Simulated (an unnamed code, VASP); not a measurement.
**Sn11Ge5Te16 (Sn0.7Ge0.3Te, rock-salt cubic): VASP beside the unnamed code**

One calculation is typed for both programs; each brings its own data sets. How far apart do they land? The cell is invented: As first built, before any earlier steps moved the atoms or strained the cell (in the runner's words): 1x2x2 conventional cells of the SnTe type (32 atoms: 5 Ge, 11 Sn, 16 Te); Sn/Ge share their sites, the best of 600 random draws by like-pair counts in two shells; start lattice by linear mixing of the end members' cells; atoms moved at random by 0.02 A. It may not be a known or stable phase. Of the first pair: The structure shown is the start of the unnamed-code relaxation below; VASP solves that cell, so the two are compared at the walk's first step.

Calculated with the unnamed code; plane waves, with VASP 6.6.1 beside it; LDA.

## (1) Set-up

The cell holds 32 atoms: 5 Ge, 11 Sn and 16 Te. Cell: a = 6.215 Å, b = 12.430 Å, c = 12.430 Å, α = 90.0°, β = 90.0°, γ = 90.0°. It derives from SnTe (SnTe type, space group 225), repeated 1×2×2. As first built, before any earlier steps moved the atoms or strained the cell (in the runner's words): 1x2x2 conventional cells of the SnTe type (32 atoms: 5 Ge, 11 Sn, 16 Te); Sn/Ge share their sites, the best of 600 random draws by like-pair counts in two shells; start lattice by linear mixing of the end members' cells; atoms moved at random by 0.02 A.

## (2) the unnamed code: relaxation, LDA

The unnamed code runs on its default PAW (the set named soft_2) files.

The two programs are compared at the cell with which this relaxation starts, whose forces are those of its first step.

Contents of input.yaml:

```yaml
crystal:
  lattice:
    - [6.21482, 0.0, 0.0]
    - [0.0, 12.42964, 0.0]
    - [0.0, 0.0, 12.42964]
  atoms:
    - { symbol: Ge, position: [0.99143, 0.00097, 0.9996] }
    - { symbol: Ge, position: [0.99516, 0.25112, 0.74992] }
    - { symbol: Ge, position: [0.50949, 0.24643, 0.49871] }
    - { symbol: Ge, position: [0.50016, 0.49938, 0.25105] }
    - { symbol: Ge, position: [0.00287, 0.50077, 0.50011] }
    - { symbol: Sn, position: [0.99777, 0.2503, 0.25144] }
    - { symbol: Sn, position: [0.50039, 0.99662, 0.25272] }
    - { symbol: Sn, position: [0.49841, 0.25142, 0.9992] }
    - { symbol: Sn, position: [0.00349, 0.99948, 0.50241] }
    - { symbol: Sn, position: [0.50422, 0.99897, 0.74531] }
    - { symbol: Sn, position: [0.00113, 0.49842, 0.00159] }
    - { symbol: Sn, position: [0.00123, 0.74941, 0.24848] }
    - { symbol: Sn, position: [0.49728, 0.75237, 0.00156] }
    - { symbol: Sn, position: [0.99932, 0.75053, 0.75149] }
    - { symbol: Sn, position: [0.49942, 0.4971, 0.75268] }
    - { symbol: Sn, position: [0.49898, 0.74902, 0.50005] }
    - { symbol: Te, position: [0.49694, 0.99827, 0.00037] }
    - { symbol: Te, position: [0.49774, 0.2507, 0.25066] }
    - { symbol: Te, position: [0.0064, 0.99959, 0.25017] }
    - { symbol: Te, position: [0.99829, 0.25194, 0.00081] }
    - { symbol: Te, position: [0.50128, 0.00307, 0.50049] }
    - { symbol: Te, position: [0.50093, 0.24792, 0.74722] }
    - { symbol: Te, position: [0.9984, 0.00019, 0.74827] }
    - { symbol: Te, position: [0.99698, 0.25125, 0.49912] }
    - { symbol: Te, position: [0.49818, 0.49948, 0.99827] }
    - { symbol: Te, position: [0.50284, 0.75234, 0.25171] }
    - { symbol: Te, position: [0.00503, 0.49686, 0.2515] }
    - { symbol: Te, position: [0.99965, 0.75226, 0.999] }
    - { symbol: Te, position: [0.50271, 0.50292, 0.50105] }
    - { symbol: Te, position: [0.50056, 0.74981, 0.75093] }
    - { symbol: Te, position: [0.99956, 0.49821, 0.75109] }
    - { symbol: Te, position: [0.00555, 0.75074, 0.50184] }
kpoints:
  mp_grid: { grid: [4, 2, 2], shift: [0.5, 0.5, 0.5] }
hamiltonian:
  xc: lda
scf:
  occupations: { method: methfessel_paxton, width: 0.15 }
output:
  forces: true
  stress: true
relax:
  f_tol: 0.02
  max_steps: 45
  cell: { stress_tol: 0.1 }
```

On the command line:

```sh
> dft run input.yaml --threads 4 --pin off --max-ram 15360MiB --backend cpu --events-out ev --progress --plain --runs-dir out
```

Numbers of over 12 decimals in the logs are rounded to 6 here.

The program printed:

```text
The last accepted step is kept in <dir> (removed where the run ends without a failure and the disk answers)
Engine: dft, aarch64-unknown-linux-gnu
Pseudopotentials: kind: paw
Pseudopotential: Ge, paw, valence charge 14, recommended cutoff 420 eV (normal), Ge.paw
Pseudopotential: Sn, paw, valence charge 14, recommended cutoff 420 eV (normal), Sn.paw
Pseudopotential: Te, paw, valence charge 16, recommended cutoff 420 eV (normal), Te.paw
Functional definition: SPW92
  exchange = slater_x
  correlation = pw_c
Crystal: 32 atoms, lattice volume = 960.165 Å³
Basis set: ecut = 420 eV, 18781 PW (Γ)
Bands: 288, of which v1, the nominal top of the filled ones, is band 240 counted from 1 (239 counted from 0)
Symmetry: 1 space group operations
Space group: P1 (ITA 1), of the structure as read, at distance tolerance 9.9e-5 Å
k-points: 8 of 16 (time reversal used)
Non-local potential: Ge, projectors of the file, l = 0: 2, l = 1: 2, l = 2: 3, l = 3: 1
Non-local potential: Sn, projectors of the file, l = 0: 2, l = 1: 2, l = 2: 2, l = 3: 2
Non-local potential: Te, projectors of the file, l = 0: 2, l = 1: 2, l = 2: 2, l = 3: 2
PAW form: soft (Blöchl's): semilocal exchange-correlation on the pseudo side does not see the compensation charge
PAW frozen core: Ge, regenerated for the run's functional, and the local potential with it (the file was generated under x = pbe(κ = 0.804, μ = 0.219515), c = pbe(β = 0.066725))
PAW frozen core: Sn, regenerated for the run's functional, and the local potential with it (the file was generated under x = pbe(κ = 0.804, μ = 0.219515), c = pbe(β = 0.066725))
PAW frozen core: Te, regenerated for the run's functional, and the local potential with it (the file was generated under x = pbe(κ = 0.804, μ = 0.219515), c = pbe(β = 0.066725))
PAW one-centre angular grid: Ge, 590 points (default); XC on 64 Gauss nodes
PAW one-centre angular grid: Sn, 590 points (default); XC on 64 Gauss nodes
PAW one-centre angular grid: Te, 590 points (default); XC on 64 Gauss nodes
Initial density: superposition of atomic densities (neutral atoms: chi_scale 0, normalization atom), corrected by the library's trained network
Initial wavefunctions: pseudopotential atomic-orbital guess
Functional: x = slater, c = lda
SCF iter   1: F=—  HF=-194994.332690 eV  |F-HF|=—  |Δ(HF+E_count)|=         —  Δρ=5.29e-3  dr2=1.58e-1  ethr=1.77e-3  ⟨swp⟩=6.5  Hψ=8924  notcnv=0
preconditioner: auto → Resta (q_TF=auto, 2.431 Å⁻¹)  ε∞=4.6  [insulator: Δε(μ)=0.574 eV  Ē_g=8.044 eV  σ=0.150 eV  W_gap=1.02  n_scr=232 (ndim 8)  ℏωp=15.2 eV  f_vac=0.009  D(μ)=-0.37/eV (n_scr^D=0)  ε∞_Penn≈4.6]
SCF iter   2: F=—  HF=-194994.260351 eV  |F-HF|=—  |Δ(HF+E_count)|=   7.23e-2  S|Δr|=    0.00e0  Δρ=2.73e-3  dr2=3.63e-2  ethr=3.30e-5  ⟨swp⟩=2.0  Hψ=3699  notcnv=0
SCF iter   3: F=—  HF=-194994.248487 eV  |F-HF|=—  |Δ(HF+E_count)|=   1.19e-2  S|Δr|=    0.00e0  Δρ=4.52e-4  dr2=6.26e-3  ethr=7.57e-6  ⟨swp⟩=2.9  Hψ=3764  notcnv=0
SCF iter   4: F=—  HF=-194994.247064 eV  |F-HF|=—  |Δ(HF+E_count)|=   1.42e-3  S|Δr|=    0.00e0  Δρ=1.85e-4  dr2=5.12e-4  ethr=1.30e-6  ⟨swp⟩=2.0  Hψ=3326  notcnv=0
SCF iter   5: F=—  HF=-194994.246900 eV  |F-HF|=—  |Δ(HF+E_count)|=   1.64e-4  S|Δr|=    0.00e0  Δρ=5.30e-5  dr2=3.44e-5  ethr=1.07e-7  ⟨swp⟩=2.2  Hψ=3963  notcnv=0
SCF iter   6: F=—  HF=-194994.247213 eV  |F-HF|=—  |Δ(HF+E_count)|=   3.13e-4  S|Δr|=    0.00e0  Δρ=1.40e-5  dr2=4.60e-6  ethr=7.16e-9  ⟨swp⟩=2.0  Hψ=3982  notcnv=0
SCF iter   7: F=—  HF=-194994.247212 eV  |F-HF|=—  |Δ(HF+E_count)|=   1.24e-6  S|Δr|=    0.00e0  Δρ=7.26e-6  dr2=5.64e-7  ethr=9.58e-10  ⟨swp⟩=2.0  Hψ=3341  notcnv=0
SCF iter   8: F=-194994.247212 eV  HF=-194994.247212 eV  |F-HF|=1.45e-8  |Δ(HF+E_count)|=   1.57e-7  S|Δr|=    0.00e0  Δρ=1.94e-6  dr2=5.92e-8  ethr=2.08e-11  ⟨swp⟩=5.0  Hψ=7519  notcnv=0
WARN: on these k-points the computed levels leave a gap of 0.5399 eV at the electron count, 3.6 widths of the methfessel_paxton smearing (0.1500 eV); against the step filling of these same bands (every level under the gap full, every level over it empty) smearing changes F+E_penalty+E_count by +0.895 meV and its σ→0 estimate by -0.940 meV; at least one of the two is larger in size than the energy tolerance (0.100 meV [...]
SCF 1 converged in 8 iterations: F = -194994.247212 eV  dr2 = 5.92e-8
[...]
Initial wavefunctions: pseudopotential atomic-orbital guess (no wavefunctions were taken with the density)
iter 1 solved again at ethr=2.38e-7 eV; its pass at ethr=3.10e-3 eV (dr2=1.14e-3 eV) is discarded
SCF iter   1: F=—  HF=-194995.022238 eV  |F-HF|=—  |Δ(HF+E_count)|=         —  Δρ=3.02e-5  dr2=1.34e-6  ethr=2.38e-7  ⟨swp⟩=4.0  Hψ=14733  notcnv=0
SCF iter   2: F=—  HF=-194995.022870 eV  |F-HF|=—  |Δ(HF+E_count)|=   6.32e-4  S|Δr|=    0.00e0  Δρ=1.59e-5  dr2=4.93e-7  ethr=2.80e-10  ⟨swp⟩=3.0  Hψ=4611  notcnv=0
SCF iter   3: F=—  HF=-194995.022870 eV  |F-HF|=—  |Δ(HF+E_count)|=   5.37e-8  S|Δr|=    0.00e0  Δρ=4.01e-6  dr2=4.98e-8  ethr=1.03e-10  ⟨swp⟩=2.0  Hψ=4024  notcnv=0
SCF iter   4: F=—  HF=-194995.022870 eV  |F-HF|=—  |Δ(HF+E_count)|=   1.98e-8  S|Δr|=    0.00e0  Δρ=1.05e-6  dr2=6.83e-9  ethr=1.04e-11  ⟨swp⟩=2.0  Hψ=3584  notcnv=0
[...]
SCF converged after 5 iterations
Stability not checked: this state was not tested for a lower state beside it, because cold or Methfessel-Paxton smearing, or corrected tetrahedra, fill the levels in a way that the test cannot read (fill_not_monotonic; see scf.lower_state_search)
Free energy (F): -194995.022870 eV
Harris-Foulkes:  -194995.022870 eV  (|F-HF|=1.46e-10)
Internal energy: -194995.025218 eV  (E = F + TS)
E sigma→0 (E₀):  -194995.023457 eV
Entropy (-TS):   0.002348 eV (0.073 meV/atom)
Fermi energy:    9.833710 eV
Step filling:    the computed levels leave a gap of 0.6099 eV = 4.1 smearing widths at the electron count; against every level under it full and every level over it empty, smearing changes F+E_penalty+E_count by +0.227 meV and its σ→0 estimate by -0.360 meV
--- Per-component energies (eV) ---
  E_band       = -5817.454941
  E_kinetic    = 5525.663300
  E_local      = -41176.124090  (includes V_loc(G=0)·N_el)
  E_nonlocal   = -3103.969330
  E_hartree    = 23776.192382
  E_xc         = -6542.821502
  E_vxc        = -3104.484439  (∫ρ·V_xc dr)
  E_paw        = -125752.147435  (= ΣΔE_a)
  E_vpaw       = -11510.927243  (= ΣTr[D̂ρ^β])
  E_aug_tail   = -0.001654  (compensation charges beyond the density's cutoff)
  E_ewald      = -47746.890980
  E_core_change = 25.074091  (= ΣΔE_core)
  E_smearing   = 0.002348  (= −TS)
  E_closure    = 0.000000  (closes the sum)
  Σ components = -194995.022870   (vs F -194995.022870, Δ=0.00e0)
--- Forces (eV/Å), atoms counted from 1 ---
  atom   1  Ge     0.00073056     0.00025513     0.00089032
  atom   2  Ge     0.00159346     0.00087888    -0.00244797
  atom   3  Ge     0.00448689     0.00076537     0.00646312
  atom   4  Ge     0.00366228     0.00100001     0.00431587
  atom   5  Ge     0.00156554    -0.00289835     0.00101550
  atom   6  Sn     0.00141438    -0.00230515    -0.00123211
  atom   7  Sn     0.00013236    -0.00284418     0.00190511
  atom   8  Sn     0.00098730     0.00065665    -0.00159435
  atom   9  Sn    -0.00063585    -0.00255065     0.00179061
  atom  10  Sn     0.00073633    -0.00131691    -0.00096977
  atom  11  Sn     0.00156898    -0.00148888     0.00053968
  atom  12  Sn     0.00195623     0.00202045     0.00116573
  atom  13  Sn    -0.00107381     0.00031440     0.00157551
  atom  14  Sn     0.00087082    -0.00203095    -0.00157653
  atom  15  Sn     0.00096428     0.00034095    -0.00063057
  atom  16  Sn     0.00170712     0.00333948     0.00082828
  atom  17  Te     0.00266926     0.00072478    -0.00015364
  atom  18  Te    -0.00123764     0.00282587    -0.00101926
  atom  19  Te    -0.00122252     0.00058105     0.00055502
  atom  20  Te    -0.00319069     0.00032355     0.00189643
  atom  21  Te    -0.00755061    -0.00151924     0.00111725
  atom  22  Te     0.00112702    -0.00042490    -0.00275352
  atom  23  Te    -0.00120246    -0.00052593    -0.00168639
  atom  24  Te    -0.00124149     0.00003419    -0.00340385
  atom  25  Te    -0.00115201     0.00059654    -0.00384286
  atom  26  Te    -0.00191372     0.00046626    -0.00132807
  atom  27  Te     0.00059640    -0.00131595    -0.00174548
  atom  28  Te    -0.00006219    -0.00328796    -0.00066140
  atom  29  Te     0.00030490     0.00073317     0.00117554
  atom  30  Te    -0.00128716    -0.00117418    -0.00147363
  atom  31  Te    -0.00457675     0.00588132     0.00016093
  atom  32  Te    -0.00071680     0.00195106     0.00111635
  max |Σ_I F_I| component: 1.04e-5 eV/Å
--- Stress (GPa, compression-positive) ---
        0.031764      -0.000161      -0.001885
       -0.000161       0.000234      -0.000865
       -0.001885      -0.000865      -0.010395
  P = ⅓ Tr σ = 0.0072 GPa (0.072 kbar)
--- Relaxed structure (6 steps of the walk, 6 accepted, 1 SCFs on fresh bases) ---
  F+E_penalty+E_count = -194995.02287046 eV   max|allowed force component| = 7.551e-3 eV/Å   (the final SCF, on the basis selected at the relaxed cell)
  cell:  # Å, volume = 933.2049 Å³
    - [6.179841, 0.038445, -0.031511]
    - [0.076889, 12.294955, -0.023796]
    - [-0.063021, -0.023796, 12.282948]
  atoms:
    - { symbol: Ge, position: [0.973341, -0.00504584, 1.004397] }
    - { symbol: Ge, position: [0.973149, 0.243746, 0.753871] }
    - { symbol: Ge, position: [0.473317, 0.247208, 0.505520] }
    - { symbol: Ge, position: [0.476623, 0.492429, 0.257228] }
    - { symbol: Ge, position: [-0.023802, 0.491437, 0.504663] }
    - { symbol: Sn, position: [0.992376, 0.249368, 0.254665] }
    - { symbol: Sn, position: [0.493054, 0.995684, 0.250858] }
    - { symbol: Sn, position: [0.492738, 0.248957, 1.003466] }
    - { symbol: Sn, position: [-0.00870952, 0.997017, 0.504275] }
    - { symbol: Sn, position: [0.493001, 0.999649, 0.751544] }
    - { symbol: Sn, position: [-0.0057249, 0.494936, 0.00446335] }
    - { symbol: Sn, position: [-0.000267877, 0.747199, 0.251126] }
    - { symbol: Sn, position: [0.495803, 0.749049, 0.00126] }
    - { symbol: Sn, position: [0.995908, 0.745021, 0.750626] }
    - { symbol: Sn, position: [0.493413, 0.497129, 0.752678] }
    - { symbol: Sn, position: [0.497421, 0.743687, 0.499798] }
    - { symbol: Te, position: [0.518985, 1.003740, -0.00177002] }
    - { symbol: Te, position: [0.508191, 0.260475, 0.254115] }
    - { symbol: Te, position: [0.00758084, 1.003678, 0.240105] }
    - { symbol: Te, position: [1.007526, 0.247947, -0.00998881] }
    - { symbol: Te, position: [0.506402, 0.012222, 0.497655] }
    - { symbol: Te, position: [0.518430, 0.252924, 0.740410] }
    - { symbol: Te, position: [1.007001, 0.011171, 0.753508] }
    - { symbol: Te, position: [1.018656, 0.259759, 0.504548] }
    - { symbol: Te, position: [0.510249, 0.502946, 1.003764] }
    - { symbol: Te, position: [0.513202, 0.747707, 0.247646] }
    - { symbol: Te, position: [0.023155, 0.502016, 0.254436] }
    - { symbol: Te, position: [1.008831, 0.761815, 0.997412] }
    - { symbol: Te, position: [0.521508, 0.495819, 0.491240] }
    - { symbol: Te, position: [0.510337, 0.753150, 0.747032] }
    - { symbol: Te, position: [1.008549, 0.496739, 0.740289] }
    - { symbol: Te, position: [0.011547, 0.748284, 0.497979] }
```

Elapsed: 12 min, on 4 threads of Arm Neoverse V1, shared host; peak memory 5.2 GiB.

(Part 1 of 2 ends here.)

[Lines on the potential files, build, host, timing and source positions are cut from VASP's logs without a mark.]

[Logs are printed without paths, hosts, clocks, repeated set-up lines and the standing remarks that a program may print on its own settings, such as how far it seeks lower states.]

[Hosts, paths, dates, database ids (printed as entryN), source tags and the programs' standing remarks are cut or masked in the printed files.]

[VASP runs that did not converge can be left out without a line of their own.]
